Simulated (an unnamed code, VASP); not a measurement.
# Cross-check of Fe (Iron-alpha) between VASP and the unnamed code, part 2 of 2

One calculation is typed for both programs; each brings its own data sets and cutoff. How far apart do they land?

VASP 6.6.1 and the unnamed code.

So far: The structure; VASP: relaxation of cell and atoms, r2SCAN with rVV10.

## Step 3: unnamed code: relaxation of cell and atoms, r2SCAN with rVV10

Level of this step: the unnamed code beside VASP: Kohn-Sham DFT, plane waves, r2SCAN with rVV10 (unnamed code).

The unnamed code runs on its default PAW (the set named soft_2) files.

The same cell, functional, mesh and smearing now go to the unnamed code, which takes its cutoff from its data sets.

input.yaml reads:

```yaml
crystal:
  lattice:
    - [-1.43325, 1.43325, 1.43325]
    - [1.43325, -1.43325, 1.43325]
    - [1.43325, 1.43325, -1.43325]
  atoms:
    - { symbol: Fe, position: [0.0, 0.0, 0.0], spin: 2.21 }
hamiltonian:
  xc: r2scan
  pseudopotentials: { kind: paw }
  dispersion: rvv10
magnetization:
  spin_polarized: true
kpoints:
  mp_grid: { grid: [11, 11, 11] }
scf:
  occupations: { method: fermi_dirac, width: 0.05 }
relax:
  f_tol: 0.01
  max_steps: 60
  cell: { stress_tol: 0.05 }
output:
  forces: true
  stress: true
```

Run with:

```sh
> dft run input.yaml --threads 4 --pin off --max-ram 9216MiB --backend cpu --events-out ev --progress --plain --runs-dir out
```

Numbers of over 12 decimals in the logs are rounded to 6 here.

The log of the run:

```text
Engine: dft, aarch64-unknown-linux-gnu
Pseudopotentials: kind: paw
Pseudopotential: Fe, paw, valence charge 16, recommended cutoff 500 eV (meta_gga), Fe.paw
Functional definition: r2SCAN+rVV10
  parameter k0 = 0.174
  parameter k1 = 0.065
  parameter a1 = 4.9479
  exchange = r2scan_x(k0 = k0, k1 = k1, a1 = a1)
  correlation = r2scan_c + rvv10(11.95, 0.0093)
Crystal: 1 atoms, lattice volume = 11.777 Å³
Basis set: ecut = 500 eV, 321 PW (Γ), exchange–correlation on 96×96×96 points (64 copies of the dense FFT grid, shifted against one another)
Bands: 14, of which v1, the nominal top of the filled ones, is band 8 counted from 1 (7 counted from 0)
Symmetry: 48 space group operations
Space group: Im-3m (ITA 229), of the structure as read, at distance tolerance 2.3e-5 Å
Magnetic group: BNS 229.140 (UNI 1642), of the structure as read, at distance tolerance 2.3e-5 Å
k-points: 56 of 1331
Non-local potential: Fe, projectors of the file, l = 0: 3, l = 1: 2, l = 2: 3, l = 3: 1
PAW form: soft (Blöchl's): semilocal exchange-correlation on the pseudo side does not see the compensation charge
rVV10 density: all electrons in the spheres
PAW frozen core: Fe, regenerated for the run's functional (the file was generated under x = pbe(κ = 0.804, μ = 0.219515), c = pbe(β = 0.066725))
PAW one-centre angular grid: Fe, 590 points (default); XC on 160 Gauss nodes
Initial density: superposition of atomic densities (chi_scale 0.1, normalization cell)
Starting moments: Σ|m| = 2.21 μB on 1 of 1 site
Initial wavefunctions: pseudopotential atomic-orbital guess
Functional: x = r2scan, c = r2scan + rvv10(b = 11.95, C = 0.0093); τ floored in thin density (d = 2e-4 eV/Å³)
SCF iter   1: F=—  HF=-4484.741049 eV  |F-HF|=—  |Δ(HF+E_count)|=         —  Δρ=1.12e-1 (↑2.86e-2 ↓1.12e-1)  dr2=1.44e0  dr2_τ=6.58e-3  dr2_m=2.36e-1  M=2.231 μB ∫|m|=2.296 μB  β_m=1.00  ethr=3.10e-3  ⟨swp⟩=4.6  Hψ=7638  notcnv=0
Mixer restart at iter 1: flushing history
preconditioner: auto → none  [metal: Δε(μ)=0.054 eV  Ē_g=14.903 eV  σ=0.050 eV  W_gap=0.26  n_scr=0 (ndim 8)  ℏωp=30.6 eV  f_vac=0.000  D(μ)=0.82/eV (n_scr^D=12)]
SCF iter   2: F=—  HF=-4484.267996 eV  |F-HF|=—  |Δ(HF+E_count)|=   4.73e-1  Δρ=3.73e-2 (↑3.73e-2 ↓1.94e-2)  dr2=2.81e-2  dr2_τ=5.09e-3  dr2_m=7.74e-2  M=2.283 μB ∫|m|=2.464 μB  β_m=1.00  ethr=3.10e-3  ⟨swp⟩=3.2  Hψ=4065  notcnv=0  defer=121  κ⁻¹=1.0e0(r=1)
SCF iter   3: F=—  HF=-4484.651508 eV  |F-HF|=—  |Δ(HF+E_count)|=         —  Δρ=6.26e-2 (↑6.26e-2 ↓4.33e-2)  dr2=2.71e-2  dr2_τ=3.85e-3  dr2_m=2.99e-1  M=2.627 μB ∫|m|=2.872 μB  β_m=1.00  ethr=1.76e-4  ⟨swp⟩=2.8  Hψ=3380  notcnv=0  defer=122
Mixer restart at iter 3: flushing history
SCF iter   4: F=—  HF=-4484.626344 eV  |F-HF|=—  |Δ(HF+E_count)|=   2.52e-2  Δρ=8.57e-3 (↑8.57e-3 ↓4.06e-3)  dr2=4.36e-3  dr2_τ=4.42e-4  dr2_m=1.81e-3  M=2.629 μB ∫|m|=2.912 μB  β_m=1.00  ethr=1.70e-4  ⟨swp⟩=2.8  Hψ=3479  notcnv=0  defer=123  κ⁻¹=1.0e0(r=1)
SCF iter   5: F=—  HF=-4484.812757 eV  |F-HF|=—  |Δ(HF+E_count)|=   1.86e-1  Δρ=5.63e-3 (↑5.63e-3 ↓3.13e-3)  dr2=3.74e-3  dr2_τ=1.34e-4  dr2_m=2.60e-4  M=2.627 μB ∫|m|=2.930 μB  β_m=1.00  ethr=2.73e-5  ⟨swp⟩=2.3  Hψ=3230  notcnv=0  defer=127  κ⁻¹=2.8e-3(r=2)
SCF iter   6: F=—  HF=-4484.903865 eV  |F-HF|=—  |Δ(HF+E_count)|=   9.11e-2  Δρ=3.96e-3 (↑3.96e-3 ↓2.81e-3)  dr2=2.57e-3  dr2_τ=9.62e-5  dr2_m=6.74e-5  M=2.624 μB ∫|m|=2.936 μB  β_m=1.00  ethr=2.34e-5  ⟨swp⟩=2.1  Hψ=3027  notcnv=0  defer=127  κ⁻¹=3.8e-4(r=3)
SCF iter   7: F=—  HF=-4485.022998 eV  |F-HF|=—  |Δ(HF+E_count)|=   1.19e-1  Δρ=1.01e-3 (↑9.08e-4 ↓1.01e-3)  dr2=2.78e-4  dr2_τ=8.79e-6  dr2_m=4.54e-6  M=2.611 μB ∫|m|=2.951 μB  β_m=1.00  ethr=1.60e-5  ⟨swp⟩=3.0  Hψ=3935  notcnv=0  defer=127  κ⁻¹=2.1e-5(r=4)
SCF iter   8: F=—  HF=-4485.022895 eV  |F-HF|=—  |Δ(HF+E_count)|=   1.03e-4  Δρ=5.90e-4 (↑5.73e-4 ↓5.90e-4)  dr2=3.83e-5  dr2_τ=3.80e-6  dr2_m=2.28e-5  M=2.610 μB ∫|m|=2.951 μB  β_m=1.00  ethr=1.74e-6  ⟨swp⟩=2.2  Hψ=2762  notcnv=0  defer=127  κ⁻¹=1.9e-5(r=5)
SCF iter   9: F=—  HF=-4485.023280 eV  |F-HF|=—  |Δ(HF+E_count)|=   3.85e-4  Δρ=1.63e-4 (↑1.63e-4 ↓6.57e-5)  dr2=2.26e-6  dr2_τ=8.09e-8  dr2_m=6.49e-7  M=2.610 μB ∫|m|=2.950 μB  β_m=1.00  ethr=2.39e-7  ⟨swp⟩=2.0  Hψ=2485  notcnv=0  defer=127  κ⁻¹=1.3e-5(r=6)
SCF iter  10: F=—  HF=-4485.023284 eV  |F-HF|=—  |Δ(HF+E_count)|=   4.25e-6  Δρ=4.37e-5 (↑3.61e-5 ↓4.37e-5)  dr2=2.59e-7  dr2_τ=6.98e-9  dr2_m=3.03e-8  M=2.611 μB ∫|m|=2.950 μB  β_m=1.00  ethr=1.41e-8  ⟨swp⟩=2.0  Hψ=2477  notcnv=0  defer=127  κ⁻¹=5.0e-7(r=7)
SCF iter  11: F=—  HF=-4485.023299 eV  |F-HF|=—  |Δ(HF+E_count)|=   1.52e-5  Δρ=2.11e-5 (↑2.11e-5 ↓2.01e-5)  dr2=6.88e-8  dr2_τ=2.61e-9  dr2_m=1.47e-9  M=2.611 μB ∫|m|=2.950 μB  β_m=1.00  ethr=1.62e-9  ⟨swp⟩=2.4  Hψ=2548  notcnv=0  defer=127  κ⁻¹=1.6e-8(r=8)
SCF iter  12: F=—  HF=-4485.023300 eV  |F-HF|=—  |Δ(HF+E_count)|=   8.96e-7  Δρ=4.35e-6 (↑4.35e-6 ↓2.77e-6)  dr2=1.51e-9  dr2_τ=1.73e-10  dr2_m=5.58e-10  M=2.611 μB ∫|m|=2.950 μB  β_m=1.00  ethr=4.30e-10  ⟨swp⟩=2.0  Hψ=2463  notcnv=0  defer=127  κ⁻¹=3.7e-6(r=8)
SCF iter  13: F=—  HF=-4485.023300 eV  |F-HF|=—  |Δ(HF+E_count)|=   2.90e-7  Δρ=6.00e-6 (↑6.00e-6 ↓3.41e-6)  dr2=6.08e-9  dr2_τ=5.35e-11  dr2_m=2.65e-10  M=2.611 μB ∫|m|=2.950 μB  β_m=1.00  ethr=9.46e-12  ⟨swp⟩=3.0  Hψ=2802  notcnv=0  defer=127  κ⁻¹=2.5e-7(r=8)
SCF iter  14: F=—  HF=-4485.023300 eV  |F-HF|=—  |Δ(HF+E_count)|=   6.95e-8  Δρ=2.91e-6 (↑2.91e-6 ↓2.58e-6)  dr2=1.87e-9  dr2_τ=2.22e-11  dr2_m=2.36e-11  M=2.611 μB ∫|m|=2.950 μB  β_m=1.00  ethr=9.46e-12  ⟨swp⟩=2.0  Hψ=2471  notcnv=0  defer=127  κ⁻¹=5.5e-9(r=8)
SCF iter  15: F=-4485.023300 eV  HF=-4485.023300 eV  |F-HF|=1.77e-9  |Δ(HF+E_count)|=   2.42e-8  Δρ=1.56e-6 (↑6.33e-7 ↓1.56e-6)  dr2=2.93e-10  dr2_τ=3.16e-12  dr2_m=3.34e-11  M=2.610 μB ∫|m|=2.950 μB  ethr=9.46e-12  ⟨swp⟩=1.3  Hψ=4575  notcnv=0
SCF 1 converged in 15 iterations: F = -4485.023300 eV  dr2 = 2.93e-10
  greatest PAW one-centre occupation: 1.004 electrons in one spin orbital (limit 2), on the Fe atom at site 0 (counted from 0), in its partial waves of l = 1
relax step   1: F+E_penalty+E_count = -4485.02330048 eV  Δ(F+E_penalty+E_count) = +0.000e0 eV  max|allowed force component| = 0.000e0 eV/Å  Δτ_max = 0.0000 Å  P = -3.129 GPa  Ω = 11.777 Å³  (15 SCF iters, dr2 threshold 1.00e-7 eV, accepted)
[...]
relax step   2: F+E_penalty+E_count = -4485.02504303 eV  Δ(F+E_penalty+E_count) = -1.743e-3 eV  max|allowed force component| = 0.000e0 eV/Å  Δτ_max = 0.0000 Å  P = -0.903 GPa  Ω = 11.652 Å³  energy of the carried Pulay correction = +1.606e-4 eV  (10 SCF iters, dr2 threshold 1.00e-7 eV, accepted)
[...]
relax step   3: F+E_penalty+E_count = -4485.02524476 eV  Δ(F+E_penalty+E_count) = -2.017e-4 eV  max|allowed force component| = 0.000e0 eV/Å  Δτ_max = 0.0000 Å  P = +0.029 GPa  Ω = 11.602 Å³  energy of the carried Pulay correction = +2.253e-4 eV  (9 SCF iters, dr2 threshold 1.00e-7 eV, accepted)
[...]
relax step   4: F+E_penalty+E_count = -4485.02502383 eV  Δ(F+E_penalty+E_count) = +2.209e-4 eV  max|allowed force component| = 0.000e0 eV/Å  Δτ_max = 0.0000 Å  P = +0.012 GPa  Ω = 11.602 Å³  stress off target by 1.22e-2 GPa  SCF on the basis re-selected at this cell (its energy is not comparable with the rows above)  (11 SCF iters)
basis re-selected at this cell: Δ(F+E_penalty+E_count) = +2.209e-4 eV, ΔP = -0.017 GPa vs the last step (what re-selecting the basis moved, of the pressure what is left beyond the Pulay correction that the steps carried, after the strain that the cell walked since its last selection, with what the two solves' SCF thresholds leave and, on support functions, any second-order correction that the steps lacked; it is no measure of the basis error at this ecutwfc). This SCF's stress stands 1.22e-2 GPa from its target on what of the cell is left free (relax.cell.stress_tol is 5.00e-2 GPa) and its largest allowed force component is 0.00e0 eV/Å (relax.f_tol is 1.00e-2 eV/Å): [rest of the remark cut]
SCF converged after 11 iterations
Stability not checked: this state was not tested for a lower state beside it, because the mixer in use, unlike msr1, does not test its closes by its own steps (another_mixer; see scf.mixing.algorithm and scf.lower_state_search)
Magnetization: 2.6097 μB (9.3048 up, 6.6952 down)
Absolute magnetization: 2.9392 μB (∫|ρ↑−ρ↓|, with the PAW one-centre terms)
Spin contamination: 0.1235 ħ² per cell (⟨S²⟩ above its minimum at these occupations)
Per-site moments (μB) at R_I (Å): [(2.766277, 1.018919)]
Free energy (F): -4485.025024 eV
Harris-Foulkes:  -4485.025024 eV  (|F-HF|=3.64e-12)
Internal energy: -4485.019801 eV  (E = F + TS)
E sigma→0 (E₀):  -4485.022412 eV
Entropy (-TS):   -0.005223 eV (-5.223 meV/atom)
Fermi energy:    18.004986 eV
--- Per-component energies (eV) ---
  E_band       = -240.294442
  E_kinetic    = 349.115394
  E_local      = -2092.115393  (includes V_loc(G=0)·N_el)
  E_nonlocal   = 222.771024
  E_hartree    = 878.486253
  E_xc         = -112.198049
  E_vxc        = -167.506061  (∫ρ·V_xc dr)
  E_paw        = -1379.063908  (= ΣΔE_a)
  E_vpaw       = -321.613042  (= ΣTr[D̂ρ^β])
  E_aug_tail   = 0.000149  (compensation charges beyond the density's cutoff)
  E_vtau       = 12.080875  (kinetic-family band-sum trace: ∫τ·v_τ [+ j·A + Jᵃ·Aᵃ] dr)
  E_ewald      = -2351.725797
  E_core_change = -0.289475  (= ΣΔE_core)
  E_smearing   = -0.005223  (= −TS)
  E_closure    = -0.000000  (closes the sum)
  Σ components = -4485.025024   (vs F -4485.025024, Δ=0.00e0)
--- Forces (eV/Å), atoms counted from 1 ---
  atom   1  Fe    -0.00000000    -0.00000000    -0.00000000
  max |Σ_I F_I| component: 1.60e-31 eV/Å
--- Stress (GPa, compression-positive) ---
        0.012201       0.000000       0.000000
       -0.000000       0.012201      -0.000000
       -0.000000       0.000000       0.012201
  P = ⅓ Tr σ = 0.0122 GPa (0.122 kbar)
--- Relaxed structure (3 steps of the walk, 3 accepted, 1 SCFs on fresh bases) ---
  F+E_penalty+E_count = -4485.02502383 eV   max|allowed force component| = 0.000e0 eV/Å   (the final SCF, on the basis selected at the relaxed cell)
  cell:  # Å, volume = 11.6018 Å³
    - [-1.426117, 1.426117, 1.426117]
    - [1.426117, -1.426117, 1.426117]
    - [1.426117, 1.426117, -1.426117]
  atoms:
    - { symbol: Fe, position: [0.0, 0.0, 0.0] }
```

It took 6.5 s on 4 threads of Arm Neoverse V1, shared host; peak memory 0.37 GiB; 22 s of CPU time.

## Step 4: Side by side

Known differences besides the potentials themselves: VASP keeps PBE cores, the unnamed code makes them for the functional; both relaxations stop at a tolerance, which leaves soft axes loose, and VASP keeps its plane-wave basis; the data sets hold 16 valence electrons in the unnamed code (default PAW (the set named soft_2) files) and 8 in VASP; the cutoff is 500 eV in the unnamed code and 520 eV in VASP; the unnamed code adds a Pulay correction to the stress that steers its cell, VASP none; site moments are counted in spheres of each program's own size. Total energies have different zeros and are not compared.

The two programs side by side:

| quantity | unnamed code | VASP | difference |
| --- | --- | --- | --- |
| volume (Å³) | 11.60 | 11.60 | -0.02 % |
| edge a after relaxation, in the typed setting (Å) | 2.470 | 2.470 | -0.01 % |
| total moment (μB) | 2.61 | 2.61 | 0.00 |
| moment on Fe1 (μB) | 2.77 | 2.68 | +0.09 |

The walks stopped with 0.01 GPa left in the unnamed code and 0.03 GPa in VASP; each walk ends within a tolerance, so the volume difference is uncertain by about these residues over the bulk modulus, most in soft cells.

## Step 5: Summary of results

| Property | Result |
| --- | --- |
| difference in volume (relaxation of cell and atoms, r2SCAN with rVV10) | -0.018 % |

What this shows: The difference in volume is -0.018 % (relaxation of cell and atoms, r2SCAN with rVV10), within the 1.2 % picked in this series as the mark of a large difference, as far as the stopping tolerances let one tell. Such differences can come from data sets, numerical settings and the points named under the comparisons, not from the functional's error against experiment.

[Lines on the potential files, build, host, timing and source positions are cut from VASP's logs without a mark.]

[Logs are printed without paths, hosts, clocks, repeated set-up lines and the standing remarks that a program may print on its own settings, such as how far it seeks lower states.]

[Hosts, paths, dates, database ids (printed as entryN), source tags and the programs' standing remarks are cut or masked in the printed files.]
